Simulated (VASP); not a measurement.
# Si (I4/mmm) in VASP: notebook, part 2 of 2

VASP 6.6.1. The steps go on from the part before.

## 4. Single point, PBEsol

File INCAR:

```
PREC = Accurate
ENCUT = 520
EDIFF = 1E-7
ISMEAR = -1
SIGMA = 0.1
LREAL = False
LASPH = True
NELM = 60
ALGO = Normal
ISIF = 2
LWAVE = False
LCHARG = True
GGA = PS
LELF = True
LVHAR = True
NBANDS = 8
```

File KPOINTS:

```
regular mesh
0
Gamma
  17 17 17
```

File POSCAR:

```
Si
1.0
   -1.6416512250      1.6284479250      1.3203300000
    1.6284479250     -1.6416512250      1.3203300000
    1.6253820750      1.6253820750     -1.3365991500
Si
1
Direct
    0.0000000000      0.0000000000      0.0000000000
```

Potentials or basis: VASP PAW PBE potentials, release 64 (Si).

Launch:

```sh
> cat potpaw_PBE.64/Si/POTCAR > POTCAR
> mpirun -np 1 vasp_std > vasp.out
```

OUTCAR:

```text
PREC = Accurate
   ENCUT = 520
   EDIFF = 1E-7
   ISMEAR = -1
   LREAL = False
   LASPH = True
   NELM = 60
   ISIF = 2
   GGA = PS

 ion  position               nearest neighbor table
   1  0.000  0.000  0.000-

  Warning from LATTYP: Got some problem with cell dimensions!
  Tried to take original basis but could not verify dimensions!
  LATTYP: Found a base centered monoclinic cell.
 ALAT       =     2.6407260157
 B/A-ratio  =     1.7512678486
 C/A-ratio  =     0.9946354212
 COS(beta)  =    -0.4903398532

  Lattice vectors:

 A1 = (   1.6416512250,  -1.6284479250,  -1.3203300000)
 A2 = (  -1.6284479250,   1.6416512250,  -1.3203300000)
 A3 = (   1.6121787750,   1.6121787750,   1.3040608500)

Analysis of symmetry for initial positions (statically):
=====================================================================
 Subroutine PRICEL returns:
 Original cell was already a primitive cell.

 Routine SETGRP: Setting up the symmetry group for a
[... 159 lines left out ...]
  ext. energy  EPLUGINS =         0.00000000
  ---------------------------------------------------
  free energy    TOTEN  =        -5.39781265 eV

  energy without entropy =       -5.38387009  energy(sigma->0) =       -5.39084137

 E-fermi :  10.4827     XC(G=0): -11.3754

 val. band max:       10.4823209612   @ k =  -0.2353  -0.4706   0.4706
 cond. band min:      10.4885906789   @ k =   0.1765   0.1765   0.2353
 fundamental gap:      0.0062697177
 Fermi energy:        10.4826937293

 k-point     1 :       0.0000    0.0000    0.0000
  band No.  band energies     occupation
      1      -4.2155      2.00000
      2      20.1108      0.00000
      3      20.4530      0.00000
      4      20.9251      0.00000
      5      23.5130      0.00000
      6      24.4365      0.00000
      7      25.7176      0.00000
      8      25.8633      0.00000
[... 243 lines left out ...]
 k-point    24 :      -0.1176    0.0588   -0.0000
  band No.  band energies     occupation
      1      -3.9076      2.00000
      2      16.9500      0.00000
      3      20.3408      0.00000
      4      22.0657      0.00000
      5      22.9154      0.00000
      6      24.6163      0.00000
      7      25.1544      0.00000
      8      26.7827      0.00000

 [... further k-points ...]
[... 5 lines left out ...]
  --------------------------------------------------------------------------------------
  -------------------------------------------------------------------------------------
  Total        0.1113230      0.1113230      0.0819446      0.0461447     -0.0186879     -0.0186879
  in kB       12.7601503     12.7601503      9.3927153      5.2892368     -2.1420542     -2.1420543
  external PRESSURE =      11.6376720 kB  Pullay stress =       0.0000000 kB

 VOLUME and BASIS-vectors are now :
 -----------------------------------------------------------------------------
  energy-cutoff  :      520.00
  volume of cell :       13.98
      direct lattice vectors                 reciprocal lattice vectors
    -1.641651225  1.628447925  1.320330000     0.003447527  0.309248652  0.380256686
     1.628447925 -1.641651225  1.320330000     0.309248652  0.003447527  0.380256686
     1.625382075  1.625382075 -1.336599150     0.308890026  0.308890026  0.003088900

 POSITION                                       TOTAL-FORCE (eV/Angst)
 -----------------------------------------------------------------------------------
      0.00000      0.00000      0.00000         0.000000      0.000000      0.000000
 -----------------------------------------------------------------------------------
    total drift:                                0.000000      0.000000     -0.000000

  FREE ENERGIE OF THE ION-ELECTRON SYSTEM (eV)
  ---------------------------------------------------
  free  energy   TOTEN  =        -5.3978126487 eV

  energy  without entropy=       -5.3838700887  energy(sigma->0) =       -5.39084137
```

Wall time 95 s (1 thread of Intel Xeon Platinum 8259CL at 2.50GHz (Skylake/Cascade Lake), shared host); peak memory 0.22 GiB.

What came out:

| Quantity | Value |
| --- | --- |
| Free energy | -5.3978 eV |
| Pressure | 1.2 GPa |
| Band gap on the k mesh | none (metal or under the smearing width) |

Caveat: the PAW data sets were made with another functional, which shifts forces and pressure a little.

## 5. Single point, PBEsol

File INCAR:

```
PREC = Accurate ; ENCUT = 520
EDIFF = 1E-6 ; ISMEAR = -1
SIGMA = 0.1 ; LREAL = F
LASPH = T ; NELM = 100
ALGO = Normal ; ISIF = 2
LWAVE = F ; LCHARG = F
GGA = PS ; NBANDS = 8
```

File KPOINTS:

```
Automatic mesh
0
Gamma
  17 17 17
```

File POSCAR:

```
Si
1.0
   -1.6121787750      1.6253820750      1.3203300000
    1.6253820750     -1.6121787750      1.3203300000
    1.6284479250      1.6284479250     -1.3040608500
Si
1
Direct
    0.0000000000      0.0000000000      0.0000000000
```

Potentials or basis: VASP PAW PBE potentials, release 64 (Si).

Launch:

```sh
> cat potpaw_PBE.64/Si/POTCAR > POTCAR
> mpirun -np 1 vasp_std > vasp.out
```

OUTCAR:

```text
PREC = Accurate
   ENCUT = 520
   EDIFF = 1E-6
   ISMEAR = -1
   LREAL = F
   LASPH = T
   NELM = 100
   ISIF = 2
   GGA = PS

 ion  position               nearest neighbor table
   1  0.000  0.000  0.000-

  LATTYP: Found a base centered monoclinic cell.
 ALAT       =     2.6407260157
 B/A-ratio  =     1.7338422979
 C/A-ratio  =     1.0022078153
 COS(beta)  =    -0.4865735150

  Lattice vectors:

 A1 = (  -1.6121787750,   1.6253820750,   1.3203300000)
 A2 = (   1.6253820750,  -1.6121787750,   1.3203300000)
 A3 = (   1.6284479250,   1.6284479250,  -1.3040608500)

Analysis of symmetry for initial positions (statically):
=====================================================================
 Subroutine PRICEL returns:
 Original cell was already a primitive cell.

 Routine SETGRP: Setting up the symmetry group for a
 base centered monoclinic supercell.

 Subroutine GETGRP returns: Found  4 space group operations
 (whereof  4 operations were pure point group operations)
 out of a pool of  4 trial point group operations.

The static configuration has the point symmetry C_2h.

Analysis of symmetry for dynamics (positions and initial velocities):
=====================================================================
 Subroutine PRICEL returns:
 Original cell was already a primitive cell.

 Routine SETGRP: Setting up the symmetry group for a
 base centered monoclinic supercell.

 Subroutine GETGRP returns: Found  4 space group operations
 (whereof  4 operations were pure point group operations)
 out of a pool of  4 trial point group operations.

The dynamic configuration has the point symmetry C_2h.

 Subroutine INISYM returns: Found  4 space group operations
 (whereof  4 operations are pure point group operations),
 and found     1 'primitive' translations

[... 104 lines left out ...]
   NUPDOWN=      -1.0000    fix difference up-down
   EMIN   =  10.00;   EMAX   =-10.00  energy-range for DOS
   EFERMI =   0.00;   METHOD = LEGACY
   ISMEAR =    -1;   SIGMA  =   0.10  broadening in eV -4-tet -1-fermi 0-gaus
   EFERMI_NEDOS =   21; number of points for ismear=-14 and -15
   IALGO  =     38    algorithm
   IMIX   =      4    mixing-type and parameters
     AMIX     =   0.40;   BMIX     =  1.00
     AMIX_MAG =   1.60;   BMIX_MAG =  1.00
  volume/ion in A,a.u.               =      13.98        94.33
  Fermi-wavevector in a.u.,A,eV,Ry     =   1.078818  2.038671 15.835122  1.163849
  Thomas-Fermi vector in A             =   2.214767
   LORBIT       =      0    0 simple, 1 ext, 2 COOP (PROOUT), +10 PAW based schemes
   GGA     = PS    functional components
   LHFCALC =     F    Hartree Fock is set to
   AEXX    =    0.0000 exact exchange contribution
   IVDW    =     0    specifies the selected vdW correction
   LEPSILON=     F    determine dielectric tensor
   LRPA    =     F    only Hartree local field effects (RPA)
 non-spin polarized calculation
  energy-cutoff  :      520.00
  volume of cell :       13.98
 maximum number of plane-waves:       390
   NGX =  9   NGY =  9   NGZ =  9

 number of electron       3.9999999 magnetization

 Free energy of the ion-electron system (eV)
  ---------------------------------------------------
  ext. energy  EPLUGINS =         0.00000000
  ---------------------------------------------------
  free energy    TOTEN  =        -5.39771940 eV

  energy without entropy =       -5.38359781  energy(sigma->0) =       -5.39065860

 E-fermi :  10.4833     XC(G=0): -11.3754

 val. band max:       10.4785847685   @ k =  -0.2941   0.2353   0.1176
 cond. band min:      10.4844339111   @ k =  -0.2353  -0.4118   0.1765
 fundamental gap:      0.0058491425
 Fermi energy:        10.4833498006

 k-point     1 :       0.0000    0.0000    0.0000
  band No.  band energies     occupation
      1      -4.2154      2.00000
      2      20.1107      0.00000
      3      20.4580      0.00000
      4      20.9206      0.00000
      5      23.5157      0.00000
      6      24.4366      0.00000
      7      25.6895      0.00000
      8      25.8897      0.00000
[... 243 lines left out ...]
 k-point    24 :      -0.1176    0.0588    0.0000
  band No.  band energies     occupation
      1      -3.9058      2.00000
      2      17.2671      0.00000
      3      20.0584      0.00000
      4      21.6723      0.00000
      5      22.7703      0.00000
      6      24.9077      0.00000
      7      25.3508      0.00000
      8      26.6993      0.00000

 [... further k-points ...]
[... 5 lines left out ...]
  --------------------------------------------------------------------------------------
  -------------------------------------------------------------------------------------
  Total        0.1158778      0.1158778      0.0716880     -0.0533883      0.0125414      0.0125414
  in kB       13.2822375     13.2822375      8.2170730     -6.1195101      1.4375247      1.4375247
  external PRESSURE =      11.5938494 kB  Pullay stress =       0.0000000 kB

 VOLUME and BASIS-vectors are now :
 -----------------------------------------------------------------------------
  energy-cutoff  :      520.00
  volume of cell :       13.98
      direct lattice vectors                 reciprocal lattice vectors
    -1.612178775  1.625382075  1.320330000    -0.003413221  0.305461282  0.377182965
     1.625382075 -1.612178775  1.320330000     0.305461282 -0.003413221  0.377182965
     1.628447925  1.628447925 -1.304060850     0.305816340  0.305816340 -0.003058163

 POSITION                                       TOTAL-FORCE (eV/Angst)
 -----------------------------------------------------------------------------------
      0.00000      0.00000      0.00000        -0.000000     -0.000000     -0.000000
 -----------------------------------------------------------------------------------
    total drift:                                0.000000      0.000000      0.000000

  FREE ENERGIE OF THE ION-ELECTRON SYSTEM (eV)
  ---------------------------------------------------
  free  energy   TOTEN  =        -5.3977194002 eV

  energy  without entropy=       -5.3835978088  energy(sigma->0) =       -5.39065860
```

OSZICAR:

```text
N       E                     dE             d eps       ncg     rms          rms(c)
DAV:   1    -0.296713294642E+01   -0.29671E+01   -0.18080E+03 22664   0.380E+02
DAV:   2    -0.540830935351E+01   -0.24412E+01   -0.23126E+01 31000   0.300E+01
DAV:   3    -0.542183983712E+01   -0.13530E-01   -0.13522E-01 24040   0.234E+00
DAV:   4    -0.542185211823E+01   -0.12281E-04   -0.12281E-04 33920   0.747E-02
DAV:   5    -0.542185212148E+01   -0.32531E-08   -0.28590E-08 24088   0.617E-04    0.302E+00
DAV:   6    -0.540643441465E+01    0.15418E-01   -0.44340E-03 24072   0.286E-01    0.167E+00
DAV:   7    -0.539776163975E+01    0.86728E-02   -0.86228E-03 24664   0.399E-01    0.137E-01
DAV:   8    -0.539771927226E+01    0.42367E-04   -0.27446E-05 31416   0.403E-02    0.143E-02
DAV:   9    -0.539771940018E+01   -0.12792E-06   -0.23915E-07 25920   0.299E-03
   1 F= -.53977194E+01 E0= -.53906586E+01  d E =-.141216E-01
```

Wall time 75 s (1 thread of Intel Xeon Platinum 8259CL at 2.50GHz (Skylake/Cascade Lake), shared host); peak memory 0.22 GiB.

What came out:

```
Free energy            : -5.3977 eV
Pressure               : 1.2 GPa
Band gap on the k mesh : none (metal or under the smearing width)
```

Stress tensor (GPa, compression positive):
```
 1.33 -0.61  0.14
-0.61  1.33  0.14
 0.14  0.14  0.82
```

Caveat: the PAW data sets were made with another functional, which shifts forces and pressure a little.

## 6. Single point, PBEsol

Edit INCAR of step 5 so:

```diff
@@ -3,3 +3,3 @@
 SIGMA = 0.1 ; LREAL = F
-LASPH = T ; NELM = 100
+LASPH = T ; NELM = 80
 ALGO = Normal ; ISIF = 2
```

KPOINTS is that of step 5.

File POSCAR:

```
Si
1.0
   -1.5974425500      1.6238491500      1.3203300000
    1.6238491500     -1.5974425500      1.3203300000
    1.6299808500      1.6299808500     -1.2877917000
Si
1
Direct
    0.0000000000      0.0000000000      0.0000000000
```

Potentials or basis: VASP PAW PBE potentials, release 64 (Si).

Launch:

```sh
> cat potpaw_PBE.64/Si/POTCAR > POTCAR
> mpirun -np 1 vasp_std > vasp.out
```

Wall time 85 s (1 thread of Intel Xeon Platinum 8259CL at 2.50GHz (Skylake/Cascade Lake), shared host); peak memory 0.22 GiB.

The run converged. Its results:

```yaml
Free_energy: -5.3971 eV
Pressure: 1.2 GPa
Band_gap_on_the_k_mesh: none (metal or under the smearing width)
```

Stress tensor (GPa, compression positive):
```
 1.39 -1.22 -0.01
-1.22  1.39 -0.01
-0.01 -0.01  0.86
```

Levels at points of the mesh, in eV from the Fermi level:
```csv
k point,band 1,band 2,band 3,band 4,band 5,band 6
"(0.00, 0.00, 0.00)",-14.71,9.58,9.74,10.65,13.03,13.90
```

Caveat: the PAW data sets were made with another functional, which shifts forces and pressure a little.

## 7. Summary

```tsv
cell	gap on the mesh (eV)	pressure (GPa)
I4/mmm, 13.98 Å³/atom	none	1.1
C2/m, 13.97 Å³/atom	none	1.2
C2/m, 13.98 Å³/atom	none	1.2
```

Alike in all rows: task single point; level PBEsol; potentials or basis VASP PAW PBE potentials, release 64 (Si); no spin polarisation; k mesh 17 × 17 × 17; cutoff (eV) 520; smearing fermi-dirac 0.1 eV.

Every run on the cell as given and a fine mesh finds a metal.

Caveats: the PAW data sets were made with another functional, which shifts forces and pressure a little.

Total energies depend on the potentials used, so only differences within one code and one set of settings carry meaning.
